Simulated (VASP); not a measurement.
# LaHg2 (P-3m1) in VASP: single point with PBEsol

Aim: the single point of LaHg2 with PBEsol.

All numbers are computed with VASP 6.6.1; they aren't measurements. Logs are shortened: lines on timing, memory, paths and dates and some standing lists are left out, and cuts for length are marked.

## 1. The cell of the first run

It takes space group P-3m1 (No. 164, trigonal). Conventional cell: a = 4.960 Å, b = 4.960 Å, c = 3.650 Å, α = 90.00°, β = 90.00°, γ = 120.00°. Within 4.3 Å of La (site symmetry -3m) lie 12 Hg at 3.30 to 3.50 Å and 2 La at 3.65 Å. Within 3.8 Å of Hg (site symmetry 3m) lie 5 Hg at 2.89 to 3.65 Å and 6 La at 3.30 to 3.50 Å.

## 2. Single point, PBEsol

File INCAR:

```
  ALGO = Normal
  EDIFF = 1E-6
  ENCUT = 500
  GGA = PS
  GGA_COMPAT = False
  ISIF = 2
  ISMEAR = 0
  LASPH = True
  LCHARG = False
  LMAXMIX = 6
  LREAL = False
  LWAVE = False
  NBANDS = 24
  NELM = 200
  PREC = Accurate
  SIGMA = 0.05
```

File KPOINTS:

```
k-points
0
Gamma
  5 5 6
```

File POSCAR:

```
LaHg2
1.0
    4.9600000000      0.0000000000      0.0000000000
   -2.4800000000      4.2954860000      0.0000000000
    0.0000000000      0.0000000000      3.6500000000
La Hg
1 2
Direct
    0.0000000000      0.0000000000      0.0000000000
    0.3333333333      0.6666666667      0.4500000000
    0.6666666667      0.3333333333      0.5500000000
```

Potentials or basis: VASP PAW PBE potentials, release 64 (La, Hg).

On the command line:

```console
$ cat potpaw_PBE.64/La/POTCAR potpaw_PBE.64/Hg/POTCAR > POTCAR
$ mpirun -np 1 vasp_std > vasp.out
```

OUTCAR:

```text
EDIFF = 1E-6
   ENCUT = 500
   GGA = PS
   ISIF = 2
   ISMEAR = 0
   LASPH = True
   LREAL = False
   NELM = 200
   PREC = Accurate

 ion  position               nearest neighbor table
   1  0.000  0.000  0.000-   2 3.30   3 3.30   3 3.30   2 3.30   3 3.30   2 3.30   2 3.50   3 3.50
                             2 3.50   3 3.50   3 3.50   2 3.50
   2  0.333  0.667  0.450-   3 2.89   3 2.89   3 2.89   1 3.30   1 3.30   1 3.30   1 3.50   1 3.50
                             1 3.50
   3  0.667  0.333  0.550-   2 2.89   2 2.89   2 2.89   1 3.30   1 3.30   1 3.30   1 3.50   1 3.50
                             1 3.50

  LATTYP: Found a hexagonal cell.
 ALAT       =     4.9600000000
 C/A-ratio  =     0.7358870968

  Lattice vectors:

 A1 = (   4.9600000000,   0.0000000000,   0.0000000000)
 A2 = (  -2.4800000000,   4.2954860000,   0.0000000000)
 A3 = (   0.0000000000,   0.0000000000,   3.6500000000)

Analysis of symmetry for initial positions (statically):
=====================================================================
 Subroutine PRICEL returns:
 Original cell was already a primitive cell.

 Routine SETGRP: Setting up the symmetry group for a
 hexagonal supercell.

 Subroutine GETGRP returns: Found 12 space group operations
 (whereof 12 operations were pure point group operations)
 out of a pool of 24 trial point group operations.

The static configuration has the point symmetry D_3d.

Analysis of symmetry for dynamics (positions and initial velocities):
=====================================================================
 Subroutine PRICEL returns:
 Original cell was already a primitive cell.

 Routine SETGRP: Setting up the symmetry group for a
 hexagonal supercell.

 Subroutine GETGRP returns: Found 12 space group operations
 (whereof 12 operations were pure point group operations)
 out of a pool of 24 trial point group operations.

The dynamic configuration has the point symmetry D_3d.

 Subroutine INISYM returns: Found 12 space group operations
 (whereof 12 operations are pure point group operations),
 and found     1 'primitive' translations

----------------------------------------------------------------------------------------

                                     Primitive cell

  volume of cell :      77.7655

  direct lattice vectors                    reciprocal lattice vectors
     4.960000000  0.000000000  0.000000000     0.201612903  0.116401264  0.000000000
    -2.480000000  4.295486000  0.000000000     0.000000000  0.232802528  0.000000000
     0.000000000  0.000000000  3.650000000     0.000000000  0.000000000  0.273972603

  length of vectors
     4.960000000  4.959999998  3.650000000     0.232802528  0.232802528  0.273972603

  position of ions in fractional coordinates (direct lattice)
     0.000000000  0.000000000  0.000000000
     0.333333333  0.666666667  0.450000000
     0.666666667  0.333333333  0.550000000

  ion indices of the primitive-cell ions
   primitive index   ion index
                 1           1
                 2           2
                 3           3

----------------------------------------------------------------------------------------

 KPOINTS: k-points

Automatic generation of k-mesh.
 Grid dimensions read from file:
 generate k-points for:    5    5    6

 Generating k-lattice:

  Cartesian coordinates                     Fractional coordinates (reciprocal lattice)
     0.040322581  0.023280253  0.000000000     0.200000000  0.000000000  0.000000000
     0.000000000  0.046560506  0.000000000     0.000000000  0.200000000  0.000000000
     0.000000000  0.000000000  0.045662100     0.000000000  0.000000000  0.166666667

  Length of vectors
     0.046560506  0.046560506  0.045662100

  Shift w.r.t. Gamma in fractional coordinates (k-lattice)
     0.000000000  0.000000000  0.000000000

 Subroutine IBZKPT returns following result:
 ===========================================

 Found     24 irreducible k-points:

 Following reciprocal coordinates:
            Coordinates               Weight
  0.000000  0.000000  0.000000      1.000000
  0.200000 -0.000000  0.000000      6.000000
  0.400000 -0.000000  0.000000      6.000000
  0.200000  0.200000  0.000000      6.000000
  0.400000  0.200000  0.000000      6.000000
  0.000000  0.000000  0.166667      2.000000
[... 16 lines left out ...]
  0.200000  0.200000  0.500000      6.000000
  0.400000  0.200000  0.500000      6.000000
   k-points           NKPTS =     24   k-points in BZ     NKDIM =     24   number of bands    NBANDS=     24
   number of dos      NEDOS =    301   number of ions     NIONS =      3
   total plane-waves  NPLWV =  36288
   dimension x,y,z NGX =    36 NGY =   36 NGZ =   28
   dimension x,y,z NGXF=    72 NGYF=   72 NGZF=   56
   ions per type =               1   2
   NGX,Y,Z   is equivalent  to a cutoff of  12.07, 12.07, 12.75 a.u.
   NGXF,Y,Z  is equivalent  to a cutoff of  24.13, 24.13, 25.51 a.u.
 SYSTEM =  unknown system
   PREC   = accura    normal or accurate (medium, high low for compatibility)
   ISTART =      0    job   : 0-new  1-cont  2-samecut
   ICHARG =      2    charge: 1-file 2-atom 10-const
   ISPIN  =      1    spin polarized calculation?
   LNONCOLLINEAR =      F non collinear calculations
   LSORBIT =      F    spin-orbit coupling
   LASPH  =      T    aspherical Exc in radial PAW
   ENCUT  =  500.0 eV  36.75 Ry    6.06 a.u.   9.04  9.04  6.65*2*pi/ulx,y,z
   NELM   =    200;   NELMIN=  2; NELMDL= -5     # of ELM steps
   EDIFF  = 0.1E-05   stopping-criterion for ELM
   LREAL  =      F    real-space projection
   EDIFFG = 0.1E-04   stopping-criterion for IOM
   NSW    =      0    number of steps for IOM
   IBRION =     -1    ionic relax: 0-MD 1-quasi-New 2-CG
   NFREE  =      0    steps in history (QN), initial steepest desc. (CG)
   ISIF   =      2    stress and relaxation
   ISYM   =      2    0-nonsym 1-usesym 2-fastsym
   POTIM  = 0.5000    time-step for ionic-motion
   TEBEG  =    0.0;   TEEND  =   0.0 temperature during run
   PSTRESS=    0.0 pullay stress
   NELECT =      35.0000    total number of electrons
   NUPDOWN=      -1.0000    fix difference up-down
   EMIN   =  10.00;   EMAX   =-10.00  energy-range for DOS
   EFERMI =   0.00;   METHOD = LEGACY
   ISMEAR =     0;   SIGMA  =   0.05  broadening in eV -4-tet -1-fermi 0-gaus
   EFERMI_NEDOS =   21; number of points for ismear=-14 and -15
   IALGO  =     38    algorithm
   IMIX   =      4    mixing-type and parameters
     AMIX     =   0.40;   BMIX     =  1.00
     AMIX_MAG =   1.60;   BMIX_MAG =  1.00
  volume/ion in A,a.u.               =      25.92       174.93
  Fermi-wavevector in a.u.,A,eV,Ry     =   1.254590  2.370832 21.415524  1.573997
  Thomas-Fermi vector in A             =   2.388388
   LORBIT       =      0    0 simple, 1 ext, 2 COOP (PROOUT), +10 PAW based schemes
   GGA     = PS    functional components
   LHFCALC =     F    Hartree Fock is set to
   AEXX    =    0.0000 exact exchange contribution
   IVDW    =     0    specifies the selected vdW correction
   LEPSILON=     F    determine dielectric tensor
   LRPA    =     F    only Hartree local field effects (RPA)
 non-spin polarized calculation
 Gauss-broadening in eV      SIGMA  =   0.05
  energy-cutoff  :      500.00
  volume of cell :       77.77
 maximum number of plane-waves:      1993
   NGX = 19   NGY = 19   NGZ = 13

 number of electron      35.0000001 magnetization

 Free energy of the ion-electron system (eV)
  ---------------------------------------------------
  ext. energy  EPLUGINS =         0.00000000
  ---------------------------------------------------
  free energy    TOTEN  =        -8.18156243 eV

  energy without entropy =       -8.17998464  energy(sigma->0) =       -8.18077354

 E-fermi :   5.7817     XC(G=0): -10.8269

 val. band max:        5.6695380237   @ k =   0.2000   0.2000   0.5000
 cond. band min:       5.8197122592   @ k =   0.4000   0.2000   0.3333
 fundamental gap:      0.1501742355
 Fermi energy:         5.7817048971

 k-point     1 :       0.0000    0.0000    0.0000
  band No.  band energies     occupation
      1     -27.2653      2.00000
      2     -10.9887      2.00000
      3     -10.9887      2.00000
      4     -10.5529      2.00000
      5      -2.6882      2.00000
      6      -1.9042      2.00000
[... 16 lines left out ...]
     23       7.6689      0.00000
     24       7.7034      0.00000

 k-point     2 :       0.2000   -0.0000    0.0000
  band No.  band energies     occupation
      1     -27.2635      2.00000
      2     -11.0373      2.00000
      3     -10.9926      2.00000
      4     -10.5540      2.00000
      5      -2.3997      2.00000
      6      -2.0747      2.00000
[... 16 lines left out ...]
     23       7.6737      0.00000
     24       7.6763      0.00000

 k-point     3 :       0.4000   -0.0000    0.0000
  band No.  band energies     occupation
      1     -27.2606      2.00000
      2     -11.1104      2.00000
      3     -10.9991      2.00000
      4     -10.5557      2.00000
      5      -2.4043      2.00000
      6      -2.1897      2.00000
[... 16 lines left out ...]
     23       7.6933      0.00000
     24       7.7172      0.00000

 k-point     4 :       0.2000    0.2000    0.0000
  band No.  band energies     occupation
      1     -27.2611      2.00000
      2     -11.0829      2.00000
      3     -11.0118      2.00000
      4     -10.5554      2.00000
      5      -2.3481      2.00000
      6      -2.1888      2.00000
[... 16 lines left out ...]
     23       7.6248      0.00000
     24       7.7014      0.00000

 k-point     5 :       0.4000    0.2000    0.0000
  band No.  band energies     occupation
      1     -27.2597      2.00000
      2     -11.1004      2.00000
      3     -11.0320      2.00000
      4     -10.5562      2.00000
      5      -2.4917      2.00000
      6      -2.2017      2.00000
[... 16 lines left out ...]
     23       7.6285      0.00000
     24       7.7484      0.00000

 k-point     6 :       0.0000    0.0000    0.1667
  band No.  band energies     occupation
      1     -27.2427      2.00000
      2     -10.9561      2.00000
      3     -10.9561      2.00000
      4     -10.8297      2.00000
      5      -2.4881      2.00000
      6      -1.8864      2.00000
[... 16 lines left out ...]
     23       7.6745      0.00000
     24       7.7111      0.00000
[... 379 lines left out ...]
 k-point    21 :       0.2000   -0.0000    0.5000
  band No.  band energies     occupation
      1     -27.1724      2.00000
      2     -11.5451      2.00000
      3     -10.8829      2.00000
      4     -10.8672      2.00000
      5      -2.3799      2.00000
      6      -2.1113      2.00000
[... 16 lines left out ...]
     23       7.6381      0.00000
     24       7.7460      0.00000

 k-point    22 :       0.4000   -0.0000    0.5000
  band No.  band energies     occupation
      1     -27.1708      2.00000
      2     -11.5175      2.00000
      3     -10.9264      2.00000
      4     -10.8854      2.00000
      5      -2.3910      2.00000
      6      -2.2206      2.00000
[... 16 lines left out ...]
     23       7.6224      0.00000
     24       7.7017      0.00000

 k-point    23 :       0.2000    0.2000    0.5000
  band No.  band energies     occupation
      1     -27.1711      2.00000
      2     -11.5229      2.00000
      3     -10.9127      2.00000
      4     -10.8874      2.00000
      5      -2.4509      2.00000
      6      -2.1605      2.00000
[... 16 lines left out ...]
     23       7.5966      0.00000
     24       7.7058      0.00000

 k-point    24 :       0.4000    0.2000    0.5000
  band No.  band energies     occupation
      1     -27.1703      2.00000
      2     -11.5100      2.00000
      3     -10.9281      2.00000
      4     -10.9029      2.00000
      5      -2.3636      2.00000
      6      -2.1941      2.00000
[... 16 lines left out ...]
     23       7.5751      0.00000
     24       7.6937      0.00000

------------------------ aborting loop because EDIFF is reached ----------------------------------------

  FORCE on cell =-STRESS in cart. coord.  units (eV):
  Direction    XX          YY          ZZ          XY          YZ          ZX
  --------------------------------------------------------------------------------------
  -------------------------------------------------------------------------------------
  Total        0.1022144      0.1022144     -1.1697658     -0.0000000      0.0000000      0.0000000
  in kB        2.1058898      2.1058898    -24.1003115     -0.0000000      0.0000000      0.0000000
  external PRESSURE =      -6.6295106 kB  Pullay stress =       0.0000000 kB

 VOLUME and BASIS-vectors are now :
 -----------------------------------------------------------------------------
  energy-cutoff  :      500.00
  volume of cell :       77.77
      direct lattice vectors                 reciprocal lattice vectors
     4.960000000  0.000000000  0.000000000     0.201612903  0.116401264  0.000000000
    -2.480000000  4.295486000  0.000000000     0.000000000  0.232802528  0.000000000
     0.000000000  0.000000000  3.650000000     0.000000000  0.000000000  0.273972603

 POSITION                                       TOTAL-FORCE (eV/Angst)
 -----------------------------------------------------------------------------------
      0.00000      0.00000      0.00000        -0.000000      0.000000      0.000000
     -0.00000      2.86366      1.64250        -0.000000      0.000000      0.291526
      2.48000      1.43183      2.00750         0.000000     -0.000000     -0.291526
 -----------------------------------------------------------------------------------
    total drift:                               -0.000000      0.000000     -0.000000

  FREE ENERGIE OF THE ION-ELECTRON SYSTEM (eV)
  ---------------------------------------------------
  free  energy   TOTEN  =        -8.1815624297 eV

  energy  without entropy=       -8.1799846413  energy(sigma->0) =       -8.18077354
```

It took 98 s on 1 thread of Intel Xeon 8259CL, shared host; peak memory 0.21 GiB.

What came out:

```
Free energy            : -8.1816 eV
Pressure               : -0.7 GPa
Largest force          : 0.292 eV/Å
Band gap on the k mesh : zero (an odd number of electrons rules out a gap without spin polarisation)
```

Forces in eV/Å, atoms in the order of the input:
```
La   0.000  0.000  0.000
Hg   0.000  0.000  0.292
Hg   0.000  0.000 -0.292
```

Stress tensor (GPa, compression positive):
```
 0.21  0.00  0.00
 0.00  0.21  0.00
 0.00  0.00 -2.41
```

Levels at points of the mesh, in eV from the Fermi level:
| k point | band 13 | band 14 | band 15 | band 16 | band 17 | band 18 | band 19 | band 20 | band 21 | band 22 |
| --- | --- | --- | --- | --- | --- | --- | --- | --- | --- | --- |
| (0.00, 0.00, 0.00) | -7.00 | -6.75 | -6.75 | -1.03 | -1.03 | -0.52 | -0.25 | 1.58 | 1.58 | 1.79 |
| (0.00, 0.00, 0.50) | -6.74 | -6.47 | -5.06 | -3.07 | 0.83 | 0.83 | 1.02 | 1.02 | 1.35 | 1.64 |

Caveat: the PAW data sets were made with another functional, which shifts forces and pressure a little; spin-orbit coupling is left out, which moves the levels of the heavy elements.

The gap in the log of VASP goes by the Fermi energy; the results here count the filled bands.